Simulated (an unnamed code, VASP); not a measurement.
# Cross-check of Ru (Ruthenium) between VASP and the unnamed code

One calculation is typed for both programs; each brings its own data sets. How far apart do they land? The cell is taken from a series of runs on this material, whose earlier steps may have relaxed, scaled, displaced or heated it; both programs get it as it stands.

Main program and level: unnamed code; plane waves, with VASP 6.6.1 beside it; PBEsol.

## Step 1: Set-up

It takes space group P6_3/mmc (No. 194, hexagonal). The conventional cell has a = 2.669 Å, b = 2.669 Å, c = 4.419 Å, α = 90.00°, β = 90.00°, γ = 120.00°. Nearest to Ru lie 12 Ru at 2.67 to 2.69 Å.

## Step 2: VASP: zone-centre phonons, PBEsol

Second derivatives magnify differences that forces hide, and they need a tight electronic threshold.

Lines of VASP's logs that name or quote its potential files are left out.

INCAR

```
SYSTEM = Ru
PREC = Accurate
ENCUT = 500
EDIFF = 1E-08
NELM = 120
ISMEAR = 1
SIGMA = 0.2
LREAL = .FALSE.
ALGO = Normal
GGA = PS
NBANDS = 20
LASPH = .TRUE.
LORBIT = 11
LWAVE = .FALSE.
LCHARG = .FALSE.
ISIF = 2
IBRION = 8
GGA_COMPAT = .FALSE.
KPAR = 2
```

POSCAR

```
Ru
1.0
    2.6687909808      0.0000000000      0.0000000000
   -1.3343954904      2.3112407867      0.0000000000
    0.0000000000      0.0000000000      4.4192676437
Ru
2
Direct
    0.3333332779      0.6666666113      0.2500000000
    0.6666666113      0.3333332779      0.7500000000
```

KPOINTS

```
Automatic mesh
0
Gamma
18 18 12
0 0 0
```

PAW data sets: Ru_pv (PBE family, release 64).

Command:

```
> mpirun -np 2 vasp_std
```

Numbers of over 12 decimals in the logs are rounded to 6 here.

Log:

```text
[banner, memory and clock lines left out]
running    2 mpi-ranks, on    1 nodes
 distrk:  each k-point on    1 cores,    2 groups
 distr:  one band on    1 cores,    1 groups

 POSCAR found type information on POSCAR Ru
 POSCAR found :  1 types and       2 ions
|                                                                             |
|               ----> ADVICE to this user running VASP <----                  |
|                                                                             |
|     You enforced a specific xc type in the INCAR file but a different       |
|     [... a line on the potential file left out ...]
|     I HOPE YOU KNOW WHAT YOU ARE DOING!                                     |
|                                                                             |

 LDA part: xc-table for (Slater+PW92), standard interpolation
 POSCAR, INCAR and KPOINTS ok, starting setup
 FFT: planning ... GRIDC
 FFT: planning ... GRID_SOFT
 FFT: planning ... GRID
 WAVECAR not read
 entering main loop
       N       E                     dE             d eps       ncg     rms          rms(c)
DAV:   1     0.279462923989E+03    0.27946E+03   -0.17406E+04 10384   0.151E+03
DAV:   2    -0.160342271984E+02   -0.29550E+03   -0.28743E+03 10692   0.454E+02
DAV:   3    -0.218369732062E+02   -0.58027E+01   -0.57575E+01 11828   0.707E+01
DAV:   4    -0.218821195217E+02   -0.45146E-01   -0.45107E-01 13500   0.587E+00
DAV:   5    -0.218827970348E+02   -0.67751E-03   -0.67659E-03 11560   0.609E-01    0.191E+01
DAV:   6    -0.203621577482E+02    0.15206E+01   -0.35846E+00 12120   0.189E+01    0.472E+00
DAV:   7    -0.202771096675E+02    0.85048E-01   -0.55948E-01 11948   0.543E+00    0.946E-01
DAV:   8    -0.202690728204E+02    0.80368E-02   -0.24571E-02 11540   0.114E+00    0.361E-01
DAV:   9    -0.202676770579E+02    0.13958E-02   -0.23698E-03 11940   0.549E-01    0.405E-02
DAV:  10    -0.202676709702E+02    0.60877E-05   -0.16254E-04 11528   0.129E-01    0.257E-02
DAV:  11    -0.202676716424E+02   -0.67222E-06   -0.75128E-06 12104   0.256E-02    0.148E-03
DAV:  12    -0.202676717329E+02   -0.90449E-07   -0.85307E-08 12060   0.262E-03    0.117E-03
DAV:  13    -0.202676717562E+02   -0.23305E-07   -0.31899E-09  7696   0.541E-04    0.423E-05
DAV:  14    -0.202676717563E+02   -0.10050E-09   -0.21016E-10  7228   0.152E-04
   1 F= -.20267672E+02 E0= -.20268006E+02  d E =0.100217E-02
 Linear response reoptimize wavefunctions to high precision
DAV:   1    -0.202676717574E+02   -0.11569E-08   -0.38863E-11  7384   0.531E-05
DAV:   2    -0.202676717574E+02    0.90949E-12   -0.67735E-12  6936   0.152E-05
 Linear response DOF=           2
 Linear response progress:
  Degree of freedom:   1/  2
       N       E                     dE             d eps       ncg     rms          rms(c)
 HAMIL_LR internal error: the vector H(1)-e(1) S(1) |phi(0)> is not orthogonal t
 o |phi(0)>         260          20  1.038839222328169E-004
 HAMIL_LR internal error: the vector H(1)-e(1) S(1) |phi(0)> is not orthogonal t
 o |phi(0)>         265          20  1.073034103846460E-004
 HAMIL_LR internal error: the vector H(1)-e(1) S(1) |phi(0)> is not orthogonal t
 o |phi(0)>         269          20  1.437238955201980E-004
 HAMIL_LR internal error: the vector H(1)-e(1) S(1) |phi(0)> is not orthogonal t
 o |phi(0)>         281          20  1.038989944716628E-004
 HAMIL_LR internal error: the vector H(1)-e(1) S(1) |phi(0)> is not orthogonal t
 o |phi(0)>         290          20  1.187902106925542E-004
 HAMIL_LR internal error: the vector H(1)-e(1) S(1) |phi(0)> is not orthogonal t
 o |phi(0)>         316          20  1.741441623294704E-004
 HAMIL_LR internal error: the vector H(1)-e(1) S(1) |phi(0)> is not orthogonal t
 o |phi(0)>         328          20  1.031611335065574E-004
 HAMIL_LR internal error: the vector H(1)-e(1) S(1) |phi(0)> is not orthogonal t
 o |phi(0)>         347          20  1.344882456068841E-004
 HAMIL_LR internal error: the vector H(1)-e(1) S(1) |phi(0)> is not orthogonal t
 o |phi(0)>         388          20  1.247424104313666E-004
 HAMIL_LR internal error: the vector H(1)-e(1) S(1) |phi(0)> is not orthogonal t
 o |phi(0)>         392          20  1.028724105229806E-004
 HAMIL_LR internal error: the vector H(1)-e(1) S(1) |phi(0)> is not orthogonal t
 o |phi(0)>         405          20  1.199280809284012E-004
 HAMIL_LR internal error: the vector H(1)-e(1) S(1) |phi(0)> is not orthogonal t
 o |phi(0)>         406          20  1.798345499757492E-004
 HAMIL_LR internal error: the vector H(1)-e(1) S(1) |phi(0)> is not orthogonal t
 o |phi(0)>         408          20  1.112118033411713E-004
 HAMIL_LR internal error: the vector H(1)-e(1) S(1) |phi(0)> is not orthogonal t
 o |phi(0)>         413          20  1.371253589137478E-004
 HAMIL_LR internal error: the vector H(1)-e(1) S(1) |phi(0)> is not orthogonal t
[...]
o |phi(0)>        1058          20  1.882457101196775E-004
 HAMIL_LR internal error: the vector H(1)-e(1) S(1) |phi(0)> is not orthogonal t
 o |phi(0)>        1067          19  1.266207325876095E-004
 HAMIL_LR internal error: the vector H(1)-e(1) S(1) |phi(0)> is not orthogonal t
 o |phi(0)>        1069          20  1.217933713355684E-004
 HAMIL_LR internal error: the vector H(1)-e(1) S(1) |phi(0)> is not orthogonal t
 o |phi(0)>        1062          19  1.263479568262664E-004
[...]
o |phi(0)>        1105          20  1.106090954845484E-004
 HAMIL_LR internal error: the vector H(1)-e(1) S(1) |phi(0)> is not orthogonal t
 o |phi(0)>        1107          20  1.686972429535971E-004
 HAMIL_LR internal error: the vector H(1)-e(1) S(1) |phi(0)> is not orthogonal t
 o |phi(0)>        1100          20  1.830598400906491E-004
 HAMIL_LR internal error: the vector H(1)-e(1) S(1) |phi(0)> is not orthogonal t
 o |phi(0)>        1109          20  1.879689485143870E-004
 HAMIL_LR internal error: the vector H(1)-e(1) S(1) |phi(0)> is not orthogonal t
 o |phi(0)>        1113          19  1.258602691785946E-004
 HAMIL_LR internal error: the vector H(1)-e(1) S(1) |phi(0)> is not orthogonal t
 o |phi(0)>        1106          19  1.128127561740855E-004
 HAMIL_LR internal error: the vector H(1)-e(1) S(1) |phi(0)> is not orthogonal t
 o |phi(0)>        1115          20  1.246540488891151E-004
 HAMIL_LR internal error: the vector H(1)-e(1) S(1) |phi(0)> is not orthogonal t
 o |phi(0)>        1108          19  1.258196839989106E-004
 HAMIL_LR internal error: the vector H(1)-e(1) S(1) |phi(0)> is not orthogonal t
 o |phi(0)>        1110          20  1.254741540017042E-004
 HAMIL_LR internal error: the vector H(1)-e(1) S(1) |phi(0)> is not orthogonal t
 o |phi(0)>        1119          20  1.865351518294221E-004
 HAMIL_LR internal error: the vector H(1)-e(1) S(1) |phi(0)> is not orthogonal t
 o |phi(0)>        1114          20  1.876416497094031E-004
 HAMIL_LR internal error: the vector H(1)-e(1) S(1) |phi(0)> is not orthogonal t
 o |phi(0)>        1123          19  1.256798609620691E-004
 HAMIL_LR internal error: the vector H(1)-e(1) S(1) |phi(0)> is not orthogonal t
 o |phi(0)>        1125          20  1.147788199945057E-004
 HAMIL_LR internal error: the vector H(1)-e(1) S(1) |phi(0)> is not orthogonal t
 o |phi(0)>        1118          19  1.260758095814538E-004
 HAMIL_LR internal error: the vector H(1)-e(1) S(1) |phi(0)> is not orthogonal t
 o |phi(0)>        1120          20  1.224165551265907E-004
 HAMIL_LR internal error: the vector H(1)-e(1) S(1) |phi(0)> is not orthogonal t
 o |phi(0)>        1129          19  1.705278950134281E-004
 HAMIL_LR internal error: the vector H(1)-e(1) S(1) |phi(0)> is not orthogonal t
 o |phi(0)>        1131          20  1.872007214033539E-004
 HAMIL_LR internal error: the vector H(1)-e(1) S(1) |phi(0)> is not orthogonal t
 o |phi(0)>        1124          20  1.795228895713355E-004
 HAMIL_LR internal error: the vector H(1)-e(1) S(1) |phi(0)> is not orthogonal t
 o |phi(0)>        1135          19  1.254933479491599E-004
 HAMIL_LR internal error: the vector H(1)-e(1) S(1) |phi(0)> is not orthogonal t
 o |phi(0)>        1128          20  1.140335883141885E-004
 HAMIL_LR internal error: the vector H(1)-e(1) S(1) |phi(0)> is not orthogonal t
 o |phi(0)>        1137          20  1.207697774667886E-004
 HAMIL_LR internal error: the vector H(1)-e(1) S(1) |phi(0)> is not orthogonal t
 o |phi(0)>        1130          19  1.252676418348683E-004
 HAMIL_LR internal error: the vector H(1)-e(1) S(1) |phi(0)> is not orthogonal t
 o |phi(0)>        1132          20  1.241702454789252E-004
 HAMIL_LR internal error: the vector H(1)-e(1) S(1) |phi(0)> is not orthogonal t
 o |phi(0)>        1141          20  1.776838900972777E-004
 HAMIL_LR internal error: the vector H(1)-e(1) S(1) |phi(0)> is not orthogonal t
 o |phi(0)>        1143          20  1.109384766980748E-004
 HAMIL_LR internal error: the vector H(1)-e(1) S(1) |phi(0)> is not orthogonal t
 o |phi(0)>        1136          20  1.858094547949763E-004
 HAMIL_LR internal error: the vector H(1)-e(1) S(1) |phi(0)> is not orthogonal t
 o |phi(0)>        1145          20  1.692685975813735E-004
 HAMIL_LR internal error: the vector H(1)-e(1) S(1) |phi(0)> is not orthogonal t
 o |phi(0)>        1140          19  1.250698275655701E-004
 HAMIL_LR internal error: the vector H(1)-e(1) S(1) |phi(0)> is not orthogonal t
 o |phi(0)>        1144          19  1.139971376596938E-004
 HAMIL_LR internal error: the vector H(1)-e(1) S(1) |phi(0)> is not orthogonal t
 o |phi(0)>        1146          20  1.096754845028025E-004
RMM:  20    -0.611583937025E+00   -0.48781E-08   -0.23246E-07117845   0.185E-04    0.576E-08
 first order change of Fermi-energy  -0.93327E-05
 force on displaced ion       1 direction 1 :  -6.586   0.001   0.000
 Linear response progress:
  Degree of freedom:   2/  2
       N       E                     dE             d eps       ncg     rms          rms(c)
RMM:   1    -0.638439227815E+00   -0.63844E+00    0.34411E+00 15977   0.602E+01
RMM:   2    -0.750732855005E+00   -0.11229E+00   -0.12983E-01 22068   0.300E+00    0.142E-01
RMM:   3    -0.750790012772E+00   -0.57158E-04   -0.39402E-03 25884   0.461E-01    0.721E-02
RMM:   4    -0.749872960317E+00    0.91705E-03   -0.49995E-04 25101   0.171E-01    0.271E-02
RMM:   5    -0.749796299259E+00    0.76661E-04   -0.54924E-05 29495   0.564E-02    0.212E-02
RMM:   6    -0.749688374939E+00    0.10792E-03   -0.25907E-05 26942   0.211E-02    0.962E-03
RMM:   7    -0.749610028044E+00    0.78347E-04   -0.48593E-05 28912   0.972E-03    0.253E-03
RMM:   8    -0.749594358403E+00    0.15670E-04   -0.28595E-05 30277   0.303E-03    0.654E-04
RMM:   9    -0.749596155693E+00   -0.17973E-05   -0.16792E-05 30025   0.143E-03    0.108E-04
RMM:  10    -0.749597261535E+00   -0.11058E-05   -0.98153E-06 31431   0.729E-04    0.301E-05
RMM:  11    -0.749597711981E+00   -0.45045E-06   -0.77804E-06 32340   0.438E-04    0.110E-05
RMM:  12    -0.749597755095E+00   -0.43114E-07   -0.54326E-06 32089   0.332E-04    0.361E-06
RMM:  13    -0.749597618808E+00    0.13629E-06   -0.39718E-06 35464   0.267E-04    0.176E-06
RMM:  14    -0.749597419252E+00    0.19956E-06   -0.17223E-06 36182   0.231E-04    0.781E-07
RMM:  15    -0.749597389516E+00    0.29735E-07   -0.10383E-06 35931   0.210E-04    0.564E-07
RMM:  16    -0.749597359477E+00    0.30039E-07   -0.47548E-07 35827   0.198E-04    0.172E-07
RMM:  17    -0.749597361668E+00   -0.21908E-08   -0.32845E-07 35333   0.190E-04    0.204E-07
RMM:  18    -0.749597368782E+00   -0.71139E-08   -0.35391E-07 32766   0.185E-04    0.260E-07
RMM:  19    -0.749597352029E+00    0.16753E-07   -0.24075E-07 34671   0.182E-04    0.107E-06
RMM:  20    -0.749597353755E+00   -0.17258E-08   -0.22490E-07 32344   0.180E-04    0.102E-06
RMM:  21    -0.749597345766E+00    0.79889E-08   -0.45133E-08 35249   0.179E-04    0.627E-07
 first order change of Fermi-energy   0.35641E-04
 force on displaced ion       1 direction 3 :  -0.000   0.000  -8.458
 Linear response finished
```

From OUTCAR (step 2):

```text
ion  position               nearest neighbor table
   1  0.333  0.667  0.250-   2 2.69   2 2.69   2 2.69   2 2.69   2 2.69   2 2.69
   2  0.667  0.333  0.750-   1 2.69   1 2.69   1 2.69   1 2.69   1 2.69   1 2.69

  LATTYP: Found a hexagonal cell.
 ALAT       =     2.6687909808
 C/A-ratio  =     1.6559062420

 Subroutine GETGRP returns: Found 24 space group operations
 (whereof 12 operations were pure point group operations)

The static configuration has the point symmetry D_3d.
 The point group associated with its full space group is D_6h.

 Found    259 irreducible k-points:

   k-points           NKPTS =    259   k-points in BZ     NKDIM =    259   number of bands    NBANDS=     20

   dimension x,y,z NGX =    20 NGY =   20 NGZ =   32
   dimension x,y,z NGXF=    40 NGYF=   40 NGZF=   64

   ENCUT  =  500.0 eV  36.75 Ry    6.06 a.u.   4.87  4.87  8.06*2*pi/ulx,y,z

   NELECT =      28.0000    total number of electrons

 k-points in reciprocal lattice and weights: Automatic mesh
   0.00000000  0.00000000  0.00000000       0.000
   0.05555556 -0.00000000  0.00000000       0.002
   0.11111111 -0.00000000  0.00000000       0.002
   0.16666667 -0.00000000  0.00000000       0.002
   0.22222222 -0.00000000  0.00000000       0.002
   0.27777778  0.00000000  0.00000000       0.002
   0.33333333  0.00000000  0.00000000       0.002
   0.38888889  0.00000000  0.00000000       0.002
   0.44444444 -0.00000000  0.00000000       0.002
[...]
0.33333333  0.27777778  0.50000000       0.003
   0.33333333  0.33333333  0.50000000       0.001

 average (electrostatic) potential at core
       1 -67.1993       2 -67.1993

  Total       -0.0204938     -0.0204938     -3.7620447      0.0000000      0.0000000      0.0000000
  in kB       -1.2045422     -1.2045422   -221.1181910      0.0000000      0.0000000      0.0000000
  external PRESSURE =     -74.5090918 kB  Pullay stress =       0.0000000 kB

  energy-cutoff  :      500.00
  volume of cell :       27.26
      direct lattice vectors                 reciprocal lattice vectors
     2.668790981  0.000000000  0.000000000     0.374701506  0.216334015  0.000000000
    -1.334395490  2.311240787  0.000000000     0.000000000  0.432668031  0.000000000
     0.000000000  0.000000000  4.419267644     0.000000000  0.000000000  0.226281837

 POSITION                                       TOTAL-FORCE (eV/Angst)
 -----------------------------------------------------------------------------------
     -0.00000      1.54083      1.10482        -0.000000      0.000000      0.000000
      1.33440      0.77041      3.31445         0.000000     -0.000000     -0.000000
 -----------------------------------------------------------------------------------
    total drift:                                0.000131      0.000226      0.000000

 Eigenvectors and eigenvalues of the dynamical matrix
 ----------------------------------------------------

   1 f  =    6.395531 THz    40.184305 2PiTHz  213.331944 cm-1    26.449778 meV
             X         Y         Z           dx          dy          dz
     -0.000000  1.540827  1.104817     0.000000    0.000000   -0.707107
      1.334395  0.770413  3.314451    -0.000000    0.000000    0.707107

   2 f  =    5.643632 THz    35.459989 2PiTHz  188.251316 cm-1    23.340178 meV
             X         Y         Z           dx          dy          dz
     -0.000000  1.540827  1.104817     0.707107   -0.000000    0.000000
      1.334395  0.770413  3.314451    -0.707107    0.000000    0.000000

   3 f  =    5.643632 THz    35.459989 2PiTHz  188.251316 cm-1    23.340178 meV
             X         Y         Z           dx          dy          dz
     -0.000000  1.540827  1.104817    -0.000000   -0.707107    0.000000
      1.334395  0.770413  3.314451    -0.000000    0.707107    0.000000

   4 f  =    0.000000 THz     0.000000 2PiTHz    0.000000 cm-1     0.000000 meV
             X         Y         Z           dx          dy          dz
     -0.000000  1.540827  1.104817     0.000000    0.707107    0.000000
      1.334395  0.770413  3.314451     0.000000    0.707107    0.000000

   5 f  =    0.000000 THz     0.000000 2PiTHz    0.000000 cm-1     0.000000 meV
             X         Y         Z           dx          dy          dz
     -0.000000  1.540827  1.104817    -0.000000    0.000000    0.707107
      1.334395  0.770413  3.314451     0.000000    0.000000    0.707107

   6 f/i=    0.000000 THz     0.000000 2PiTHz    0.000002 cm-1     0.000000 meV
             X         Y         Z           dx          dy          dz
     -0.000000  1.540827  1.104817     0.707107   -0.000000   -0.000000
      1.334395  0.770413  3.314451     0.707107   -0.000000    0.000000

 ELASTIC MODULI CONTR FROM IONIC RELAXATION (kBar)
 Direction    XX          YY          ZZ          XY          YZ          ZX
 --------------------------------------------------------------------------------
 XX         -57.5210     57.5210     -0.0000     -0.0000      0.0000      0.0000
 YY          57.5210    -57.5210      0.0000      0.0000     -0.0000      0.0000
 ZZ          -0.0000      0.0000     -0.0000     -0.0000      0.0000      0.0000
 XY          -0.0000      0.0000     -0.0000    -57.5210      0.0000      0.0000
 YZ           0.0000     -0.0000      0.0000      0.0000     -0.0000      0.0000
 ZX           0.0000      0.0000      0.0000      0.0000      0.0000      0.0000
 --------------------------------------------------------------------------------
```

(Part 1 of 2 ends here.)

[Lines on the potential files, build, host, timing and source positions are cut from VASP's logs without a mark.]

[Logs are printed without paths, hosts, clocks, repeated set-up lines and the standing remarks that a program may print on its own settings, such as how far it seeks lower states.]

[Hosts, paths, dates, database ids (printed as entryN), source tags and the programs' standing remarks are cut or masked in the printed files.]

[VASP runs that did not converge can be left out without a line of their own.]
